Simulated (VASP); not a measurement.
# AlV2C with PBE + D2: from relaxation to properties, part 2 of 2

What structure does AlV2C take at this level, and what are its properties? The start is a computed cell from the Materials Project.

VASP 6.6.1; PBE with D2, spin-polarised from an antiferromagnetic start; plane waves and PAW (V_sv, Al, C).

Still holding for the runs below: The k-mesh is coarse for a metal.

So far. Step 4 (Bands along the symmetry lines (PBE + D2)): Spin up: of the bands kept, 2 cross the Fermi level on this path. Spin down: of the bands kept, 2 cross the Fermi level on this path. Step 5 (Total and projected DOS (PBE + D2)): The finer mesh and the other smearing move the Fermi level by -0.01 eV from the 9×9×2 run, a small shift, which tests the Fermi level alone. Of the states within 0.3 eV of the Fermi level, the largest shares in the PAW spheres are V d 78 %.

**6. Volume scan with PBE + D2**

An equation of state needs energies on both sides of the minimum, all on one mesh and cutoff.

Contents of INCAR:

```
SYSTEM = AlV2C
PREC = Accurate
ENCUT = 520
EDIFF = 1E-06
NELM = 100
ISMEAR = -1
SIGMA = 0.05
LREAL = .FALSE.
ALGO = Normal
GGA = PE
IVDW = 10
NBANDS = 45
ISPIN = 2
MAGMOM = 2 -2 2 -2 0 0 0 0
LMAXMIX = 4
LORBIT = 11
LWAVE = .FALSE.
LCHARG = .FALSE.
KPAR = 4
ISIF = 2
```

Contents of POSCAR:

```
AlV2C
1.0
    2.8434179466      0.0000000000      0.0000000000
   -1.4217089733      2.4624721752      0.0000000000
    0.0000000000      0.0000000000     12.7252159141
V Al C
4 2 2
Direct
    0.3333333333      0.6666666667      0.9143115724
    0.6666666667      0.3333333333      0.0856884276
    0.6666666667      0.3333333333      0.4143115724
    0.3333333333      0.6666666667      0.5856884276
    0.6666666667      0.3333333333      0.7500000000
    0.3333333333      0.6666666667      0.2500000000
    0.0000000000      0.0000000000      0.5000000000
    0.0000000000      0.0000000000      0.0000000000
```

Contents of KPOINTS:

```
Automatic mesh
0
Gamma
9 9 2
0 0 0
```

The projector-augmented-wave data sets are V_sv, Al and C (PBE family, release 64).

Launch:

```sh
$ mpirun -np 4 vasp_std
```

The job ended after 32 s (4 MPI ranks of Intel Xeon 6975P-C (Granite Rapids), shared host; peak memory 1.4 GiB).

The scan keeps the cell's shape and the fractional positions fixed.

This step gave:

| Item | Value |
| --- | --- |
| bands | 45 |
| irreducible k-points | 24 |
| free energy (TOTEN) | -68.4826 eV |
| energy at zero smearing | -68.4704 eV |
| Fermi energy | 10.36 eV |
| pressure | 13.66 GPa |

Force by atom:

| atom | x (eV/Å) | y (eV/Å) | z (eV/Å) | size |
| --- | --- | --- | --- | --- |
| V1 | 0.000 | 0.000 | -0.692 | 0.692 |
| V2 | 0.000 | 0.000 | 0.692 | 0.692 |
| V3 | 0.000 | 0.000 | -0.692 | 0.692 |
| V4 | 0.000 | 0.000 | 0.692 | 0.692 |
| Al5 | 0.000 | 0.000 | 0.000 | 0.000 |
| Al6 | 0.000 | 0.000 | 0.000 | 0.000 |
| C7 | 0.000 | 0.000 | 0.000 | 0.000 |
| C8 | 0.000 | 0.000 | 0.000 | 0.000 |

The pressure here is 13.66 GPa.

**7. Volume scan with PBE + D2 (run 2)**

INCAR is that of step 6.

Changes to POSCAR since step 6:

```diff
@@ -2,5 +2,5 @@
 1.0
-    2.8434179466      0.0000000000      0.0000000000
-   -1.4217089733      2.4624721752      0.0000000000
-    0.0000000000      0.0000000000     12.7252159141
+    2.8634426764      0.0000000000      0.0000000000
+   -1.4317213382      2.4798141000      0.0000000000
+    0.0000000000      0.0000000000     12.8148330633
 V Al C
```

KPOINTS is that of step 6.

Launch:

```sh
$ mpirun -np 4 vasp_std
```

Run time: 29 s. Hardware: 4 MPI ranks; peak memory 1.4 GiB; 1.9 min of CPU time.

This step gave:

* SCF cycles: 14
* free energy (TOTEN): -68.6145 eV
* energy at zero smearing: -68.6019 eV
* Fermi energy: 10.10 eV
* pressure: 8.556 GPa

Force by atom:

| atom | x (eV/Å) | y (eV/Å) | z (eV/Å) | size |
| --- | --- | --- | --- | --- |
| V1 | 0.000 | 0.000 | -0.444 | 0.444 |
| V2 | 0.000 | 0.000 | 0.444 | 0.444 |
| V3 | 0.000 | 0.000 | -0.444 | 0.444 |
| V4 | 0.000 | 0.000 | 0.444 | 0.444 |
| Al5 | 0.000 | 0.000 | 0.000 | 0.000 |
| Al6 | 0.000 | 0.000 | 0.000 | 0.000 |
| C7 | 0.000 | 0.000 | 0.000 | 0.000 |
| C8 | 0.000 | 0.000 | 0.000 | 0.000 |

The pressure falls from 13.66 to 8.56 GPa.

The run ends at a pressure of 8.56 GPa, with forces up to 0.44 eV/Å.

**8. Volume scan with PBE + D2 (run 3)**

INCAR is that of step 7.

Changes to POSCAR since step 7:

```diff
@@ -2,5 +2,5 @@
 1.0
-    2.8634426764      0.0000000000      0.0000000000
-   -1.4317213382      2.4798141000      0.0000000000
-    0.0000000000      0.0000000000     12.8148330633
+    2.8831911809      0.0000000000      0.0000000000
+   -1.4415955905      2.4969168066      0.0000000000
+    0.0000000000      0.0000000000     12.9032140152
 V Al C
```

KPOINTS is that of step 7.

Launch:

```sh
$ mpirun -np 4 vasp_std
```

Elapsed: 30 s, on 4 MPI ranks; peak memory 1.4 GiB.

The pressure falls from 8.56 to 4.01 GPa.

The run ends at a pressure of 4.01 GPa, with forces up to 0.22 eV/Å.

**9. Volume scan with PBE + D2 (run 4)**

INCAR is that of step 8.

Changes to POSCAR since step 8:

```diff
@@ -2,5 +2,5 @@
 1.0
-    2.8831911809      0.0000000000      0.0000000000
-   -1.4415955905      2.4969168066      0.0000000000
-    0.0000000000      0.0000000000     12.9032140152
+    2.9026727934      0.0000000000      0.0000000000
+   -1.4513363967      2.5137883779      0.0000000000
+    0.0000000000      0.0000000000     12.9904005384
 V Al C
```

KPOINTS is that of step 8.

Launch:

```sh
$ mpirun -np 4 vasp_std
```

Run time: 32 s. Hardware: 4 MPI ranks; peak memory 1.4 GiB.

The pressure falls from 4.01 to -0.07 GPa, so it vanishes between these two volumes.

**10. Volume scan with PBE + D2 (run 5)**

INCAR is that of step 9.

Changes to POSCAR since step 9:

```diff
@@ -2,5 +2,5 @@
 1.0
-    2.9026727934      0.0000000000      0.0000000000
-   -1.4513363967      2.5137883779      0.0000000000
-    0.0000000000      0.0000000000     12.9904005384
+    2.9218963523      0.0000000000      0.0000000000
+   -1.4609481761      2.5304364682      0.0000000000
+    0.0000000000      0.0000000000     13.0764321882
 V Al C
```

KPOINTS is that of step 9.

Launch:

```sh
$ mpirun -np 4 vasp_std
```

Elapsed: 38 s, on 4 MPI ranks; peak memory 1.4 GiB; 2.5 min of CPU time.

The pressure falls from -0.07 to -3.68 GPa.

The run ends at a pressure of -3.68 GPa, with forces up to 0.19 eV/Å.

**11. Volume scan with PBE + D2 (run 6)**

INCAR is that of step 10.

Changes to POSCAR since step 10:

```diff
@@ -2,5 +2,5 @@
 1.0
-    2.9218963523      0.0000000000      0.0000000000
-   -1.4609481761      2.5304364682      0.0000000000
-    0.0000000000      0.0000000000     13.0764321882
+    2.9408702368      0.0000000000      0.0000000000
+   -1.4704351184      2.5468683343      0.0000000000
+    0.0000000000      0.0000000000     13.1613464649
 V Al C
```

KPOINTS is that of step 10.

Launch:

```sh
$ mpirun -np 4 vasp_std
```

The job ended after 38 s (4 MPI ranks; peak memory 1.4 GiB; 2.4 min of CPU time).

The pressure falls from -3.68 to -7.00 GPa.

The run ends at a pressure of -7.00 GPa, with forces up to 0.37 eV/Å.

**12. Volume scan with PBE + D2 (run 7)**

A prediction first. A parabola through the 6 pressures of evenly scaled cells so far, P = -0.07 -193.6 t +452 t² GPa with t = ln(V/V₁) and V₁ the volume at scale 1, gives -9.81 GPa at t = +0.0583.

INCAR is that of step 11.

Changes to POSCAR since step 11:

```diff
@@ -2,5 +2,5 @@
 1.0
-    2.9408702368      0.0000000000      0.0000000000
-   -1.4704351184      2.5468683343      0.0000000000
-    0.0000000000      0.0000000000     13.1613464649
+    2.9596023994      0.0000000000      0.0000000000
+   -1.4798011997      2.5630908630      0.0000000000
+    0.0000000000      0.0000000000     13.2451789574
 V Al C
```

KPOINTS is that of step 11.

Launch:

```sh
$ mpirun -np 4 vasp_std
```

The job ended after 38 s (4 MPI ranks; peak memory 1.4 GiB).

The pressure falls from -7.00 to -9.99 GPa. The parabola predicted -9.81 GPa, +0.18 GPa off.

**13. The series together**

Times are for 4 MPI ranks of Intel Xeon 6975P-C (Granite Rapids), shared host. Results by setting:

| no. | volume scale | energy above the lowest point (meV/atom) | pressure (GPa) | time | memory (GiB) |
| --- | --- | --- | --- | --- | --- |
| 1 | 0.94 | 28.8 | 13.66 | 32 s | 1.4 |
| 2 | 0.96 | 12.36 | 8.556 | 29 s | 1.4 |
| 3 | 0.98 | 3 | 4.012 | 30 s | 1.4 |
| 4 | 1 | 0 | -0.06876 | 32 s | 1.4 |
| 5 | 1.02 | 2.75 | -3.678 | 38 s | 1.4 |
| 6 | 1.04 | 10.66 | -6.995 | 38 s | 1.4 |
| 7 | 1.06 | 23.25 | -9.992 | 38 s | 1.4 |

**14. Fit for PBE + D2**

This step: Birch-Murnaghan fit, PBE with D2; plane waves and PAW (VASP 6.6.1).

No new run; the numbers come from the runs before.

This step gave:

```yaml
pressure_derivative_of_the_bulk_modulus: 4.190
r_m_s_error_of_the_fit: 1.28e-6 eV/atom
minimum_inside_the_sampled_range: yes
bulk_modulus: 193.8 GPa
equilibrium_volume_of_the_fit: 11.85 Å³/atom
```

Table of energy above the fitted minimum by volume:

| volume (Å³/atom) | energy above the fitted minimum (eV/atom) |
| --- | --- |
| 11.137 | 0.0288 |
| 11.374 | 0.0124 |
| 11.611 | 0.00300 |
| 11.848 | 7.7e-8 |
| 12.085 | 0.00275 |
| 12.322 | 0.0107 |
| 12.559 | 0.0233 |

The fitted volume lies +0.01 % from the relaxed one. The atoms bear forces along the scan, since they were held; freeing them would lower the modulus.

**15. Core levels (PBE + D2)**

This step: PBE with D2, spin-polarised from an antiferromagnetic start; plane waves and PAW (V_sv, Al, C) (VASP 6.6.1).

Core levels shift with the potential at each site, so they tell like atoms on unlike sites apart.

Changes to INCAR since step 12:

```diff
@@ -19,2 +19,2 @@
 KPAR = 4
-ISIF = 2
+ICORELEVEL = 1
```

Changes to POSCAR since step 12:

```diff
@@ -2,5 +2,5 @@
 1.0
-    2.9596023994      0.0000000000      0.0000000000
-   -1.4798011997      2.5630908630      0.0000000000
-    0.0000000000      0.0000000000     13.2451789574
+    2.9026727934      0.0000000000      0.0000000000
+   -1.4513363967      2.5137883779      0.0000000000
+    0.0000000000      0.0000000000     12.9904005384
 V Al C
```

KPOINTS is that of step 12.

Launch:

```sh
$ mpirun -np 4 vasp_std
```

It took 32 s on 4 MPI ranks; peak memory 1.4 GiB.

These are scalar-relativistic Kohn-Sham levels of the ground state, with no core hole, so they are not binding energies.

This step gave:

| Quantity | Value |
| --- | --- |
| SCF cycles | 14 |
| free energy (TOTEN) | -68.7145 eV |
| energy at zero smearing | -68.7008 eV |
| Fermi energy | 9.606 eV |
| pressure | -0.06876 GPa |

Kohn-Sham core levels. Core levels, by row:

| atom | shell | level below the Fermi level (eV) |
| --- | --- | --- |
| V1 | 1s | 5358 |
| V1 | 2s | 597.1 |
| V1 | 2p | 497.6 |
| V2 | 1s | 5358 |
| V2 | 2s | 597.1 |
| V2 | 2p | 497.6 |
| V3 | 1s | 5358 |
| V3 | 2s | 597.1 |
| V3 | 2p | 497.6 |
| V4 | 1s | 5358 |
| V4 | 2s | 597.1 |
| V4 | 2p | 497.6 |
| Al5 | 1s | 1505 |
| Al5 | 2s | 102.6 |
| Al5 | 2p | 64.05 |
| Al6 | 1s | 1505 |
| Al6 | 2s | 102.6 |
| Al6 | 2p | 64.05 |
| C7 | 1s | 265.3 |
| C8 | 1s | 265.3 |

Atoms of one element give levels within 0.1 eV of each other.

**16. Bands along the symmetry lines (PBE + D2), changed input**

Levels along the symmetry lines show where the bands peak and cross; KPOINTS_OPT computes them in the converged potential. Some settings are moved from the usual, to see what they do.

Changes to INCAR since step 15:

```diff
@@ -8,6 +8,6 @@
 LREAL = .FALSE.
-ALGO = Normal
+ALGO = VeryFast
 GGA = PE
 IVDW = 10
-NBANDS = 45
+NBANDS = 57
 ISPIN = 2
@@ -19,2 +19,2 @@
 KPAR = 4
-ICORELEVEL = 1
+LASPH = .FALSE.
```

POSCAR is that of step 15.

KPOINTS is that of step 15.

Contents of KPOINTS_OPT:

```
Line mode
12
Line-mode
Reciprocal
  0.00000000   0.00000000   0.00000000 GAMMA
  0.50000000   0.00000000   0.00000000 M

  0.50000000   0.00000000   0.00000000 M
  0.33333333   0.33333333   0.00000000 K

  0.33333333   0.33333333   0.00000000 K
  0.00000000   0.00000000   0.00000000 GAMMA

  0.00000000   0.00000000   0.00000000 GAMMA
  0.00000000   0.00000000   0.50000000 A

  0.00000000   0.00000000   0.50000000 A
  0.50000000   0.00000000   0.50000000 L

  0.50000000   0.00000000   0.50000000 L
  0.33333333   0.33333333   0.50000000 H

  0.33333333   0.33333333   0.50000000 H
  0.00000000   0.00000000   0.50000000 A

  0.50000000   0.00000000   0.50000000 L
  0.50000000   0.00000000   0.00000000 M

  0.33333333   0.33333333   0.00000000 K
  0.33333333   0.33333333   0.50000000 H
```

Launch:

```sh
$ mpirun -np 4 vasp_std
```

Run time: 2.3 min. Hardware: 4 MPI ranks; peak memory 2.1 GiB.

LASPH = .FALSE. is the default, so this changes nothing. ALGO acts on the way to self-consistency or on speed; a fully converged result doesn't depend on them, though slow mixing can meet EDIFF with the stress still off.

Numbers from this step:

- SCF cycles: 24
- bands: 57
- pressure: 0.01864 GPa

Spin up. Electronic bands along the path, in eV, zero at the Fermi level; # counts the bands kept:

| point | #13 | #14 | #15 | #16 | #17 | #18 | #19 | #20 |
| --- | --- | --- | --- | --- | --- | --- | --- | --- |
| Γ | -0.28 | -0.28 | -0.26 | -0.26 | 0.57 | 0.57 | 0.61 | 0.61 |
| 0.45 of the way | -0.85 | -0.45 | 0.00 | 0.23 | 0.29 | 0.49 | 0.78 | 0.81 |
| M | -1.54 | -1.52 | 0.74 | 1.03 | 1.12 | 1.20 | 1.73 | 1.76 |
| 0.45 of the way | -1.58 | -1.46 | -0.10 | 0.30 | 0.90 | 1.09 | 1.45 | 1.89 |
| K | -1.70 | -1.70 | -1.26 | -0.23 | 1.10 | 1.10 | 1.26 | 1.26 |
| 0.45 of the way | -1.04 | -0.80 | -0.63 | 0.04 | 0.33 | 1.08 | 1.23 | 1.24 |
| Γ | -0.28 | -0.28 | -0.26 | -0.26 | 0.57 | 0.57 | 0.61 | 0.61 |
| 0.45 of the way | -0.28 | -0.28 | -0.27 | -0.27 | 0.57 | 0.57 | 0.61 | 0.61 |
| A | -0.27 | -0.27 | -0.27 | -0.27 | 0.59 | 0.59 | 0.59 | 0.59 |
| 0.45 of the way | -0.70 | -0.70 | 0.26 | 0.26 | 0.27 | 0.27 | 0.80 | 0.80 |
| L | -1.53 | -1.53 | 0.95 | 0.95 | 1.11 | 1.11 | 1.75 | 1.75 |
| 0.45 of the way | -1.48 | -1.48 | 0.06 | 0.06 | 0.99 | 0.99 | 1.61 | 1.61 |
| H | -1.60 | -1.60 | -0.71 | -0.71 | 0.98 | 0.98 | 1.43 | 1.43 |
| 0.55 of the way | -0.61 | -0.61 | -0.33 | -0.33 | 0.60 | 0.60 | 0.98 | 0.98 |
| A | -0.27 | -0.27 | -0.27 | -0.27 | 0.59 | 0.59 | 0.59 | 0.59 |
| jump to L | -1.53 | -1.53 | 0.95 | 0.95 | 1.11 | 1.11 | 1.75 | 1.75 |
| 0.45 of the way | -1.53 | -1.52 | 0.82 | 1.06 | 1.07 | 1.16 | 1.74 | 1.76 |
| M | -1.54 | -1.52 | 0.74 | 1.03 | 1.12 | 1.20 | 1.73 | 1.76 |
| jump to K | -1.70 | -1.70 | -1.26 | -0.23 | 1.10 | 1.10 | 1.26 | 1.26 |
| 0.45 of the way | -1.65 | -1.65 | -1.10 | -0.35 | 1.03 | 1.03 | 1.35 | 1.35 |
| H | -1.60 | -1.60 | -0.71 | -0.71 | 0.98 | 0.98 | 1.43 | 1.43 |

Of the projections kept (V, Al, C), the largest for each band there; the rest of the weight can lie on other orbitals:

| point | #13 | #14 | #15 | #16 | #17 | #18 | #19 | #20 |
| --- | --- | --- | --- | --- | --- | --- | --- | --- |
| Γ | V 1.00 | V 1.00 | V 1.00 | V 1.00 | V 1.00 | V 1.00 | V 1.00 | V 1.00 |
| M | V 0.84 | V 0.84 | V 0.97 | V 0.98 | V 0.97 | V 1.00 | V 0.98 | V 0.98 |
| K | V 0.91 | V 0.91 | V 1.00 | V 0.97 | V 0.97 | V 0.97 | V 0.80 | V 0.80 |
| Γ | V 1.00 | V 1.00 | V 1.00 | V 1.00 | V 1.00 | V 1.00 | V 1.00 | V 1.00 |
| A | V 1.00 | V 1.00 | V 1.00 | V 1.00 | V 1.00 | V 1.00 | V 1.00 | V 1.00 |
| L | V 0.84 | V 0.84 | V 0.97 | V 0.97 | V 0.99 | V 0.99 | V 0.98 | V 0.98 |

Spin down. Electronic bands along the path, in eV, zero at the Fermi level; # counts the bands kept:

| point | #13 | #14 | #15 | #16 | #17 | #18 | #19 | #20 |
| --- | --- | --- | --- | --- | --- | --- | --- | --- |
| Γ | -0.28 | -0.28 | -0.26 | -0.26 | 0.57 | 0.57 | 0.61 | 0.61 |
| 0.45 of the way | -0.85 | -0.45 | 0.00 | 0.23 | 0.29 | 0.49 | 0.78 | 0.81 |
| M | -1.54 | -1.52 | 0.74 | 1.03 | 1.12 | 1.20 | 1.73 | 1.76 |
| 0.45 of the way | -1.58 | -1.46 | -0.10 | 0.30 | 0.90 | 1.09 | 1.45 | 1.89 |
| K | -1.70 | -1.70 | -1.26 | -0.23 | 1.10 | 1.10 | 1.26 | 1.26 |
| 0.45 of the way | -1.04 | -0.80 | -0.63 | 0.04 | 0.33 | 1.08 | 1.23 | 1.24 |
| Γ | -0.28 | -0.28 | -0.26 | -0.26 | 0.57 | 0.57 | 0.61 | 0.61 |
| 0.45 of the way | -0.28 | -0.28 | -0.27 | -0.27 | 0.57 | 0.57 | 0.61 | 0.61 |
| A | -0.27 | -0.27 | -0.27 | -0.27 | 0.59 | 0.59 | 0.59 | 0.59 |
| 0.45 of the way | -0.70 | -0.70 | 0.26 | 0.26 | 0.27 | 0.27 | 0.80 | 0.80 |
| L | -1.53 | -1.53 | 0.95 | 0.95 | 1.11 | 1.11 | 1.75 | 1.75 |
| 0.45 of the way | -1.48 | -1.48 | 0.06 | 0.06 | 0.99 | 0.99 | 1.61 | 1.61 |
| H | -1.60 | -1.60 | -0.71 | -0.71 | 0.98 | 0.98 | 1.43 | 1.43 |
| 0.55 of the way | -0.61 | -0.61 | -0.33 | -0.33 | 0.60 | 0.60 | 0.98 | 0.98 |
| A | -0.27 | -0.27 | -0.27 | -0.27 | 0.59 | 0.59 | 0.59 | 0.59 |
| jump to L | -1.53 | -1.53 | 0.95 | 0.95 | 1.11 | 1.11 | 1.75 | 1.75 |
| 0.45 of the way | -1.53 | -1.52 | 0.82 | 1.06 | 1.07 | 1.16 | 1.74 | 1.76 |
| M | -1.54 | -1.52 | 0.74 | 1.03 | 1.12 | 1.20 | 1.73 | 1.76 |
| jump to K | -1.70 | -1.70 | -1.26 | -0.23 | 1.10 | 1.10 | 1.26 | 1.26 |
| 0.45 of the way | -1.65 | -1.65 | -1.10 | -0.35 | 1.03 | 1.03 | 1.35 | 1.35 |
| H | -1.60 | -1.60 | -0.71 | -0.71 | 0.98 | 0.98 | 1.43 | 1.43 |

Of the projections kept (V, Al, C), the largest for each band there; the rest of the weight can lie on other orbitals:

| point | #13 | #14 | #15 | #16 | #17 | #18 | #19 | #20 |
| --- | --- | --- | --- | --- | --- | --- | --- | --- |
| Γ | V 1.00 | V 1.00 | V 1.00 | V 1.00 | V 1.00 | V 1.00 | V 1.00 | V 1.00 |
| M | V 0.84 | V 0.84 | V 0.97 | V 0.98 | V 0.97 | V 1.00 | V 0.98 | V 0.98 |
| K | V 0.91 | V 0.91 | V 1.00 | V 0.97 | V 0.97 | V 0.97 | V 0.80 | V 0.80 |
| Γ | V 1.00 | V 1.00 | V 1.00 | V 1.00 | V 1.00 | V 1.00 | V 1.00 | V 1.00 |
| A | V 1.00 | V 1.00 | V 1.00 | V 1.00 | V 1.00 | V 1.00 | V 1.00 | V 1.00 |
| L | V 0.84 | V 0.84 | V 0.97 | V 0.97 | V 0.99 | V 0.99 | V 0.98 | V 0.98 |

Against the sound run “Bands along the symmetry lines (PBE + D2)”, the energy at zero smearing moves by +0.0 meV an atom, the pressure by +0.07 GPa and the Fermi level by -0.00 eV.

**17. Band structure (PBE + D2), changed input**

This run is made with a changed input; what comes of it follows.

Changes to INCAR since step 16:

```diff
@@ -4,7 +4,7 @@
 EDIFF = 1E-06
-NELM = 100
-ISMEAR = -1
+NELM = 57
+ISMEAR = -5
 SIGMA = 0.05
 LREAL = .FALSE.
-ALGO = VeryFast
+ALGO = Normal
 GGA = PE
@@ -19,2 +19 @@
 KPAR = 4
-LASPH = .FALSE.
```

POSCAR is that of step 16.

Contents of KPOINTS:

```
Automatic mesh
0
Gamma
1 1 1
0 0 0
```

KPOINTS_OPT is that of step 16.

Launch:

```sh
$ mpirun -np 4 vasp_std
```

Run time: 4.8 s. Hardware: 4 MPI ranks.

VASP stopped before it finished a first electronic cycle.

VASP's message: “IBZKPT: tetrahedron method fails for NKPT<4. NKPT = 1”. No number of this run is used.

The fault in the input: tetrahedra on too few k points (ISMEAR = -5 and k-mesh = [1, 1, 1]). Use more k-points.

**18. Results**

```
relaxed volume                            : 11.85 Å³/atom
relaxed conventional cell a, b, c         : 2.903, 2.903, 12.990 Å; angles 90.0, 90.0, 120.0°
space group after relaxing, within 0.02 Å : P6_3/mmc (No. 194)
moment of the cell (13×13×3 mesh)         : 0 μB
band gap                                  : none, a metal
DOS at the Fermi level                    : 5.50 states/eV/cell
bulk modulus from the fit                 : 194 GPa
volume from the fit                       : 11.8 Å³/atom
shallowest level of the frozen cores      : Al5 2p, 64.0 eV deep
```

With PBE + D2, AlV2C relaxes to 11.85 Å³/atom in space group P6_3/mmc, comes out as a metal, loses the moments it was started with and has a bulk modulus of 194 GPa at fixed shape and positions, an upper bound. Bands along the symmetry lines (PBE + D2), spin up: Of the bands kept, 2 cross the Fermi level on this path. Bands along the symmetry lines (PBE + D2), spin down: Of the bands kept, 2 cross the Fermi level on this path. Bands along the symmetry lines (PBE + D2), changed input, spin up: Of the bands kept, 2 cross the Fermi level on this path. Bands along the symmetry lines (PBE + D2), changed input, spin down: Of the bands kept, 2 cross the Fermi level on this path. The k-sampling is coarse for a metal, so the Fermi level, moments, pressures and the shape of the cell carry errors. Only the typed magnetic starts were tried, so the magnetic ground state may differ and with it the other results. No search among competing phases was made, and a listed structure need not be the one stable at ambient conditions. All values are for a static lattice at zero temperature.

[Lines on the potential files, build, host, timing and source positions are cut from VASP's logs without a mark.]

[Logs are printed without paths, hosts, clocks, repeated set-up lines and the standing remarks that a program may print on its own settings, such as how far it seeks lower states.]

[Hosts, paths, dates, database ids (printed as entryN), source tags and the programs' standing remarks are cut or masked in the printed files.]

[A measured line is paired with the nearest computed mode of its activity, which favours agreement.]

[In band tables of VASP the shares of atoms and orbitals are scaled to a sum of 1 inside the atoms' spheres.]
